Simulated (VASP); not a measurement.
# HfBe5 (P6/mmm) in VASP: relaxation of volume and atoms at fixed shape with PBEsol

Aim: the relaxation of volume and atoms at fixed shape of HfBe5 with PBEsol.

Everything below comes from runs of VASP 6.6.1. Logs are shortened: lines on timing, memory, paths and dates and some standing lists are left out, and cuts for length are marked.

### 1 The cell of the first run

Symmetry: P6/mmm, No. 191, hexagonal system. The conventional cell has a = 4.519 Å, b = 4.519 Å, c = 3.440 Å, α = 90.00°, β = 90.00°, γ = 120.00°. Within 3.5 Å of Hf (site symmetry 6/mmm) lie 18 Be at 2.61 to 2.84 Å and 2 Hf at 3.44 Å. Within 2.9 Å of Be (site symmetry -6m2) lie 9 Be at 2.16 to 2.61 Å and 3 Hf at 2.61 Å. Within 2.9 Å of Be (site symmetry mmm) lie 8 Be at 2.16 to 2.26 Å and 4 Hf at 2.84 Å.

### 2 Relaxation of volume and atoms at fixed shape, PBEsol

The input, INCAR:

```
PREC     = Accurate       # precision mode
ENCUT    = 600            # plane-wave cutoff, eV
EDIFF    = 1E-6           # SCF threshold, eV
ISMEAR   = -1             # smearing method
SIGMA    = 0.1            # smearing width, eV
LREAL    = False          # projectors in reciprocal space
LASPH    = True           # aspherical terms in the spheres
NELM     = 60             # most SCF steps
ALGO     = Normal         # electronic algorithm
ISIF     = 8              # what is computed and relaxed
LWAVE    = False          # write WAVECAR
LCHARG   = False          # write CHGCAR
GGA      = PS             # functional
IBRION   = 2              # ionic algorithm
NSW      = 80             # ionic steps
EDIFFG   = -0.01          # ionic threshold
```

The input, KPOINTS:

```
regular mesh
0
Gamma
  11 11 13
```

The input, POSCAR:

```
HfBe5
1.0
    4.5194020000      0.0000000000      0.0000000000
   -2.2597010000      3.9139170000      0.0000000000
    0.0000000000      0.0000000000      3.4396900000
Hf Be
1 5
Direct
    0.0000000000      0.0000000000      0.0000000000
    0.3333333333      0.6666666667      0.0000000000
    0.6666666667      0.3333333333      0.0000000000
    0.5000000000      0.0000000000      0.5000000000
    0.5000000000      0.5000000000      0.5000000000
    0.0000000000      0.5000000000      0.5000000000
```

Potentials or basis: VASP PAW PBE potentials, release 64 (Hf_pv, Be).

Run with:

```bash
$ cat potpaw_PBE.64/Hf_pv/POTCAR potpaw_PBE.64/Be/POTCAR > POTCAR
$ mpirun -np 1 vasp_std > vasp.out
```

OUTCAR:

```text
PREC = Accurate
   ENCUT = 600
   EDIFF = 1E-6
   ISMEAR = -1
   LREAL = False
   LASPH = True
   NELM = 60
   ISIF = 8
   GGA = PS
   IBRION = 2
   NSW = 80
   EDIFFG = -0.01

 ion  position               nearest neighbor table
   1  0.000  0.000  0.000-   2 2.61   3 2.61   3 2.61   2 2.61   3 2.61   2 2.61   4 2.84   4 2.84
                             4 2.84   4 2.84   6 2.84   6 2.84   6 2.84   5 2.84   5 2.84   6 2.84
   2  0.333  0.667  0.000-   6 2.16   6 2.16   5 2.16   5 2.16   4 2.16   4 2.16   1 2.61   1 2.61
                             1 2.61
   3  0.667  0.333  0.000-   6 2.16   6 2.16   5 2.16   5 2.16   4 2.16   4 2.16   1 2.61   1 2.61
                             1 2.61
   4  0.500  0.000  0.500-   2 2.16   3 2.16   2 2.16   3 2.16   5 2.26   6 2.26   5 2.26   6 2.26
                             1 2.84   1 2.84   1 2.84   1 2.84
   5  0.500  0.500  0.500-   2 2.16   3 2.16   2 2.16   3 2.16   6 2.26   6 2.26   4 2.26   4 2.26
                             1 2.84   1 2.84   1 2.84   1 2.84
   6  0.000  0.500  0.500-   2 2.16   3 2.16   2 2.16   3 2.16   5 2.26   5 2.26   4 2.26   4 2.26
                             1 2.84   1 2.84   1 2.84   1 2.84

  LATTYP: Found a hexagonal cell.
 ALAT       =     4.5194020000
 C/A-ratio  =     0.7610940562

  Lattice vectors:

 A1 = (   4.5194020000,   0.0000000000,   0.0000000000)
 A2 = (  -2.2597010000,   3.9139170000,   0.0000000000)
 A3 = (   0.0000000000,   0.0000000000,   3.4396900000)

Analysis of symmetry for initial positions (statically):
=====================================================================
 Subroutine PRICEL returns:
 Original cell was already a primitive cell.

 Routine SETGRP: Setting up the symmetry group for a
 hexagonal supercell.

 Subroutine GETGRP returns: Found 24 space group operations
 (whereof 24 operations were pure point group operations)
 out of a pool of 24 trial point group operations.

The static configuration has the point symmetry D_6h.

Analysis of symmetry for dynamics (positions and initial velocities):
=====================================================================
 Subroutine PRICEL returns:
 Original cell was already a primitive cell.

 Routine SETGRP: Setting up the symmetry group for a
 hexagonal supercell.

 Subroutine GETGRP returns: Found 24 space group operations
 (whereof 24 operations were pure point group operations)
 out of a pool of 24 trial point group operations.

The dynamic configuration has the point symmetry D_6h.

 Subroutine INISYM returns: Found 24 space group operations
 (whereof 24 operations are pure point group operations),
 and found     1 'primitive' translations

----------------------------------------------------------------------------------------

                                     Primitive cell

  volume of cell :      60.8432

  direct lattice vectors                    reciprocal lattice vectors
     4.519402000  0.000000000  0.000000000     0.221268212  0.127749260  0.000000000
    -2.259701000  3.913917000  0.000000000     0.000000000  0.255498520  0.000000000
     0.000000000  0.000000000  3.439690000     0.000000000  0.000000000  0.290723873

  length of vectors
     4.519402000  4.519402050  3.439690000     0.255498523  0.255498520  0.290723873

  position of ions in fractional coordinates (direct lattice)
     0.000000000  0.000000000  0.000000000
     0.333333333  0.666666667  0.000000000
     0.666666667  0.333333333  0.000000000
     0.500000000  0.000000000  0.500000000
     0.500000000  0.500000000  0.500000000
     1.000000000  0.500000000  0.500000000

  ion indices of the primitive-cell ions
   primitive index   ion index
                 1           1
                 2           2
                 3           3
                 4           4
                 5           5
                 6           6

----------------------------------------------------------------------------------------

 KPOINTS: regular mesh

Automatic generation of k-mesh.
 Grid dimensions read from file:
 generate k-points for:   11   11   13

 Generating k-lattice:

  Cartesian coordinates                     Fractional coordinates (reciprocal lattice)
     0.020115292  0.011613569  0.000000000     0.090909091  0.000000000  0.000000000
     0.000000000  0.023227138  0.000000000     0.000000000  0.090909091  0.000000000
     0.000000000  0.000000000  0.022363375     0.000000000  0.000000000  0.076923077

  Length of vectors
     0.023227138  0.023227138  0.022363375

  Shift w.r.t. Gamma in fractional coordinates (k-lattice)
     0.000000000  0.000000000  0.000000000

 Subroutine IBZKPT returns following result:
 ===========================================

 Found    112 irreducible k-points:

 Following reciprocal coordinates:
            Coordinates               Weight
  0.000000  0.000000  0.000000      1.000000
  0.090909 -0.000000  0.000000      6.000000
  0.181818  0.000000  0.000000      6.000000
  0.272727  0.000000  0.000000      6.000000
  0.363636 -0.000000  0.000000      6.000000
  0.454545 -0.000000  0.000000      6.000000
[... 16 lines left out ...]
  0.090909  0.090909  0.076923     12.000000
  0.181818  0.090909  0.076923     24.000000
 [... further k-points ...]
   k-points           NKPTS =    112   k-points in BZ     NKDIM =    112   number of bands    NBANDS=     14
   number of dos      NEDOS =    301   number of ions     NIONS =      6
   total plane-waves  NPLWV =  36288
   dimension x,y,z NGX =    36 NGY =   36 NGZ =   28
   dimension x,y,z NGXF=    72 NGYF=   72 NGZF=   56
   ions per type =               1   5
   NGX,Y,Z   is equivalent  to a cutoff of  13.24, 13.24, 13.53 a.u.
   NGXF,Y,Z  is equivalent  to a cutoff of  26.49, 26.49, 27.07 a.u.
 SYSTEM =  unknown system
   PREC   = accura    normal or accurate (medium, high low for compatibility)
   ISTART =      0    job   : 0-new  1-cont  2-samecut
   ICHARG =      2    charge: 1-file 2-atom 10-const
   ISPIN  =      1    spin polarized calculation?
   LNONCOLLINEAR =      F non collinear calculations
   LSORBIT =      F    spin-orbit coupling
   LASPH  =      T    aspherical Exc in radial PAW
   ENCUT  =  600.0 eV  44.10 Ry    6.64 a.u.   9.03  9.03  6.87*2*pi/ulx,y,z
   NELM   =     60;   NELMIN=  2; NELMDL= -5     # of ELM steps
   EDIFF  = 0.1E-05   stopping-criterion for ELM
   LREAL  =      F    real-space projection
   EDIFFG = -.1E-01   stopping-criterion for IOM
   NSW    =     80    number of steps for IOM
   IBRION =      2    ionic relax: 0-MD 1-quasi-New 2-CG
   NFREE  =      1    steps in history (QN), initial steepest desc. (CG)
   ISIF   =      8    stress and relaxation
   ISYM   =      2    0-nonsym 1-usesym 2-fastsym
   POTIM  = 0.5000    time-step for ionic-motion
   TEBEG  =    0.0;   TEEND  =   0.0 temperature during run
   PSTRESS=    0.0 pullay stress
   NELECT =      20.0000    total number of electrons
   NUPDOWN=      -1.0000    fix difference up-down
   EMIN   =  10.00;   EMAX   =-10.00  energy-range for DOS
   EFERMI =   0.00;   METHOD = LEGACY
   ISMEAR =    -1;   SIGMA  =   0.10  broadening in eV -4-tet -1-fermi 0-gaus
   EFERMI_NEDOS =   21; number of points for ismear=-14 and -15
   IALGO  =     38    algorithm
   IMIX   =      4    mixing-type and parameters
     AMIX     =   0.40;   BMIX     =  1.00
     AMIX_MAG =   1.60;   BMIX_MAG =  1.00
  volume/ion in A,a.u.               =      10.14        68.43
  Fermi-wavevector in a.u.,A,eV,Ry     =   1.129833  2.135075 17.368140  1.276522
  Thomas-Fermi vector in A             =   2.266528
   LORBIT       =      0    0 simple, 1 ext, 2 COOP (PROOUT), +10 PAW based schemes
   GGA     = PS    functional components
   LHFCALC =     F    Hartree Fock is set to
   AEXX    =    0.0000 exact exchange contribution
   IVDW    =     0    specifies the selected vdW correction
   LEPSILON=     F    determine dielectric tensor
   LRPA    =     F    only Hartree local field effects (RPA)
 conjugate gradient relaxation of ions
 non-spin polarized calculation
  energy-cutoff  :      600.00
  volume of cell :       60.84
 maximum number of plane-waves:      2052
   NGX = 19   NGY = 19   NGZ = 13

--------------------------------------- Ionic step        1  -------------------------------------------

 number of electron      19.9999999 magnetization

 Free energy of the ion-electron system (eV)
  ---------------------------------------------------
  ext. energy  EPLUGINS =         0.00000000
  ---------------------------------------------------
  free energy    TOTEN  =       -31.88028287 eV

  energy without entropy =      -31.83260315  energy(sigma->0) =      -31.85644301

------------------------ aborting loop because EDIFF is reached ----------------------------------------

  FORCE on cell =-STRESS in cart. coord.  units (eV):
  Direction    XX          YY          ZZ          XY          YZ          ZX
  --------------------------------------------------------------------------------------
  -------------------------------------------------------------------------------------
  Total       -0.6734101     -0.6734102     -0.7411736     -0.0000000     -0.0000000      0.0000000
  in kB      -17.7328418    -17.7328423    -19.5172514     -0.0000000     -0.0000000      0.0000000
  external PRESSURE =     -18.3276452 kB  Pullay stress =       0.0000000 kB
[... 65 lines left out ...]
  energy  without entropy=      -31.8380713930  energy(sigma->0) =      -31.86155963

--------------------------------------- Ionic step        3  -------------------------------------------

 number of electron      19.9999999 magnetization

 Free energy of the ion-electron system (eV)
  ---------------------------------------------------
  ext. energy  EPLUGINS =         0.00000000
  ---------------------------------------------------
  free energy    TOTEN  =       -31.88523987 eV

  energy without entropy =      -31.83815143  energy(sigma->0) =      -31.86169565

 E-fermi :   5.6543     XC(G=0): -11.0193

 val. band max:        5.6381438125   @ k =   0.4545  -0.0000   0.0000
 cond. band min:       5.6568394741   @ k =   0.4545   0.0909   0.0769
 fundamental gap:      0.0186956616
 Fermi energy:         5.6542680384

 k-point     1 :       0.0000    0.0000    0.0000
  band No.  band energies     occupation
      1     -24.4990      2.00000
      2     -24.4990      2.00000
      3     -24.2715      2.00000
      4      -3.8862      2.00000
      5       2.2119      2.00000
      6       2.2122      2.00000
      7       2.2122      2.00000
      8       4.2416      2.00000
      9       4.5798      1.99996
     10       4.8724      1.99920
     11       4.8724      1.99920
     12       8.6222      0.00000
     13       8.6222      0.00000
     14      10.3612      0.00000
[... 375 lines left out ...]
 k-point    24 :       0.1818    0.0909    0.0769
  band No.  band energies     occupation
      1     -24.5063      2.00000
      2     -24.5008      2.00000
      3     -24.2824      2.00000
      4      -3.2788      2.00000
      5       0.3059      2.00000
      6       2.0776      2.00000
      7       3.4254      2.00000
      8       3.7780      2.00000
      9       4.4538      1.99999
     10       5.2617      1.96131
     11       5.8683      0.21051
     12       7.7782      0.00000
     13       8.5731      0.00000
     14      10.0392      0.00000

 [... further k-points ...]

------------------------ aborting loop because EDIFF is reached ----------------------------------------

  FORCE on cell =-STRESS in cart. coord.  units (eV):
  Direction    XX          YY          ZZ          XY          YZ          ZX
  --------------------------------------------------------------------------------------
  -------------------------------------------------------------------------------------
  Total        0.0361871      0.0361871     -0.0610182      0.0000000     -0.0000000      0.0000000
  in kB        0.9664454      0.9664454     -1.6296068      0.0000000     -0.0000000      0.0000000
  external PRESSURE =       0.1010947 kB  Pullay stress =       0.0000000 kB
[... 21 lines left out ...]
  FREE ENERGIE OF THE ION-ELECTRON SYSTEM (eV)
  ---------------------------------------------------
  free  energy   TOTEN  =       -31.8852398714 eV

  energy  without entropy=      -31.8381514289  energy(sigma->0) =      -31.86169565

 reached required accuracy - stopping structural energy minimisation
```

Wall time 3.9 min (1 thread of Intel Xeon Platinum 8488C (Sapphire Rapids), shared host); peak memory 0.27 GiB.

What came out:

```yaml
Free_energy: -31.8852 eV
Relaxed_volume: 10.00 Å³/atom
Relaxed_cell: a = 4.498 Å, b = 4.498 Å, c = 3.424 Å, α = 90.00°, β = 90.00°, γ = 120.00°
Space_group_after_relaxing_to_0.1_Å: P6/mmm (No. 191)
Energy_gained_by_relaxing: 0.8 meV/atom
Ionic_steps: 3
Pressure_after_relaxing: 0.0 GPa
Band_gap_on_the_k_mesh: zero (bands 10 and 11 overlap by 0.93 eV)
```

The path:
```csv
step,energy change (eV),largest force (eV/Å),pressure (GPa),volume (Å³)
1,0.0000,0.0000,-1.83,60.84
2,-0.0048,0.0000,0.38,59.83
3,-0.0050,0.0000,0.01,59.99
```

Final structure:
```
Hf Be
1.0
     4.49821    0.00000    0.00000
    -2.24910    3.89556    0.00000
     0.00000    0.00000    3.42356
Hf Be
1 5
Direct
  0.00000 0.00000 0.00000
  0.33333 0.66667 0.00000
  0.66667 0.33333 0.00000
  0.50000 0.00000 0.50000
  0.50000 0.50000 0.50000
  0.00000 0.50000 0.50000
```

Levels at points of the mesh, in eV from the Fermi level:
| k point | band 6 | band 7 | band 8 | band 9 | band 10 | band 11 | band 12 | band 13 | band 14 |
| --- | --- | --- | --- | --- | --- | --- | --- | --- | --- |
| (0.00, 0.00, 0.00) | -3.44 | -3.44 | -1.41 | -1.07 | -0.78 | -0.78 | 2.97 | 2.97 | 4.71 |

Caveat: the PAW data sets were made with another functional, which shifts forces and pressure a little; spin-orbit coupling is left out, which moves the levels of the heavy elements.
